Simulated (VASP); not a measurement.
Zr2SiTe2As under changes of volume

One of the cells (24.602 Å³/atom); the others are scaled copies at fixed shape and fractional positions:

```
CELL_PARAMETERS angstrom
3.77738 0.00000 0.00000
0.00000 3.77738 0.00000
0.00000 0.00000 10.34512
ATOMIC_POSITIONS crystal
Te 0.00000 0.50000 0.66048
Te 0.50000 0.00000 0.33952
Zr 0.00000 0.50000 0.20382
Zr 0.50000 0.00000 0.79618
As 0.00000 0.00000 0.00000
Si 0.50000 0.50000 0.00000
```

The cell comes from a database or a generator and needn't be the stable form of this composition.

```yaml
Program: VASP 6.6.1
Functional: PBE
Potentials_or_basis: VASP PAW PBE potentials, release 64 (Te, Zr_sv, As, Si)
Cutoff: 520 eV
k_mesh: 7 × 7 × 3
Occupations: fermi-dirac, width 0.05 eV
Spin: no spin polarisation
```

| volume (Å³/atom) | energy over the lowest point (meV/atom) | pressure (GPa) | largest force (eV/Å) |
| --- | --- | --- | --- |
| 22.672 | ? | ? | ? |
| 23.155 | 6.75 | 3.2 | 0.184 |
| 23.637 | 0.00 | 1.3 | 0.068 |
| 24.602 | 2.71 | -2.1 | 0.233 |
| 25.084 | 11.09 | -3.5 | 0.349 |
| 25.566 | 23.53 | -4.8 | 0.457 |

What does the run at 22.672 Å³/atom give?

Energy over the lowest point 19.73 meV/atom; pressure 5.4 GPa; largest force 0.323 eV/Å.

Worked out: A Birch-Murnaghan fit of order 3 (a polynomial in V^(-2/3)) to the other rows has its minimum at 23.98 Å³/atom with B0 = V·E''(V) = 85 GPa and B' = 4.3 at fixed shape and positions, which overstates the stiffness. It gives 19.75 meV/atom at 22.672 Å³/atom, against the run's 19.73, and -dE/dV = 5.4 GPa, against 5.4.

Energies are extrapolated to zero smearing.

Caveats: this functional lacks dispersion, which binds the layers, so the pressure and a relaxed spacing across them are unreliable.

Run times: 6 timed runs behind this (PBE equation of state; inputs of 6 atoms) took 78 to 86 s of wall time each (median 84 s), on one MPI rank of Intel Xeon Platinum 8259CL (Skylake/Cascade Lake). Launch command: `mpirun -np 1 vasp_std > vasp.out`. The hosts were shared, so the times are rough.
